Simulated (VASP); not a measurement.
## Mn2TeSe: single point with LDA+U

The system is Mn2TeSe.

```xyz
8
Lattice="3.9181 2.2621 12.9579 0.0000 2.2621 12.9579 1.9590 -1.1311 12.9579" Properties=species:S:1:pos:R:3 pbc="T T T"
Mn    3.9181    2.2621   17.9589
Mn    1.9590    1.1311   11.4799
Mn    3.9181    2.2621   27.3938
Mn    1.9590    1.1311   20.9149
Te    3.9181    2.2621   22.6764
Te    1.9590    1.1311   16.1974
Se    0.0000    0.0000    0.0000
Se    1.9590    1.1311    6.4790
```

```yaml
Program: VASP 6.6.1
Task: single point
Functional: LDA
Potentials_or_basis: VASP PAW LDA potentials, release 64 (Mn_pv, Te, Se)
Cutoff: 520 eV
k_mesh: 5 × 10 × 10
Occupations: fermi-dirac, width 0.02 eV
Spin: collinear spin, antiferromagnetic start
Starting_moments: "[4.85, -4.85, -4.85, 4.85, 0.0, 0.0, -0.08, 0.08] μB"
Hubbard_terms: Mn d U = 4.0 eV
```

The pressure is -0.1 GPa and the largest force is 0.203 eV/Å. The band gap on the k mesh is 0.21 eV. The net moment is 0.00 μB per cell, the site moments are Mn +4.44, -4.44; Te +0.00; Se -0.07, +0.07 μB and the valence electrons inside the program's atomic spheres are Mn 11.34; Te 3.51; Se 3.92.

Forces in eV/Å, atoms in the order of the input:
```
Mn   0.000  0.000 -0.203
Mn   0.000  0.000 -0.203
Mn   0.000  0.000  0.203
Mn   0.000  0.000  0.203
Te   0.000  0.000  0.000
Te   0.000  0.000  0.000
Se   0.000  0.000  0.000
Se   0.000  0.000  0.000
```

Stress tensor (GPa, compression positive):
```
 0.12  0.00  0.00
 0.00  0.12  0.00
 0.00  0.00 -0.53
```

Levels at points of the mesh, in eV from the valence-band top:
Spin up:
| k point | band 34 | band 35 | band 36 | band 37 | band 38 | band 39 | band 40 | band 41 | band 42 | band 43 |
| --- | --- | --- | --- | --- | --- | --- | --- | --- | --- | --- |
| (0.00, 0.00, 0.00) | -1.01 | -0.54 | -0.54 | 0.00 | 0.00 | 1.14 | 1.40 | 1.40 | 1.47 | 2.01 |
| (0.00, 0.50, 0.00) | -2.71 | -2.61 | -1.49 | -0.95 | -0.74 | 0.21 | 0.51 | 1.72 | 2.00 | 2.20 |
Spin down:
```csv
k point,band 35,band 36,band 37,band 38,band 39,band 40,band 41,band 42
"(0.00, 0.00, 0.00)",-0.54,-0.54,0.00,0.00,1.14,1.40,1.40,1.47
"(0.00, 0.50, 0.00)",-2.61,-1.49,-0.95,-0.74,0.21,0.51,1.72,2.00
```

Eigenvalues of the final occupation matrices:
| site | spin | trace | eigenvalues |
| --- | --- | --- | --- |
| site 1 d | 1 | 4.67 | 0.93 0.93 0.93 0.94 0.94 |
| site 1 d | 2 | 0.28 | 0.02 0.02 0.02 0.11 0.11 |
| site 2 d | 1 | 0.28 | 0.02 0.02 0.02 0.11 0.11 |
| site 2 d | 2 | 4.67 | 0.93 0.93 0.93 0.94 0.94 |
| site 3 d | 1 | 0.28 | 0.02 0.02 0.02 0.11 0.11 |
| site 3 d | 2 | 4.67 | 0.93 0.93 0.93 0.94 0.94 |
| site 4 d | 1 | 4.67 | 0.93 0.93 0.93 0.94 0.94 |
| site 4 d | 2 | 0.28 | 0.02 0.02 0.02 0.11 0.11 |

Run time: 73 min on 4 MPI ranks on AMD EPYC 7R43 64-Core Processor (Zen 3), with other jobs on the host, peak memory 2.1 GiB a rank.

Caveat: spin-orbit coupling is left out, which moves the levels of the heavy elements. A k mesh can miss the band edges.
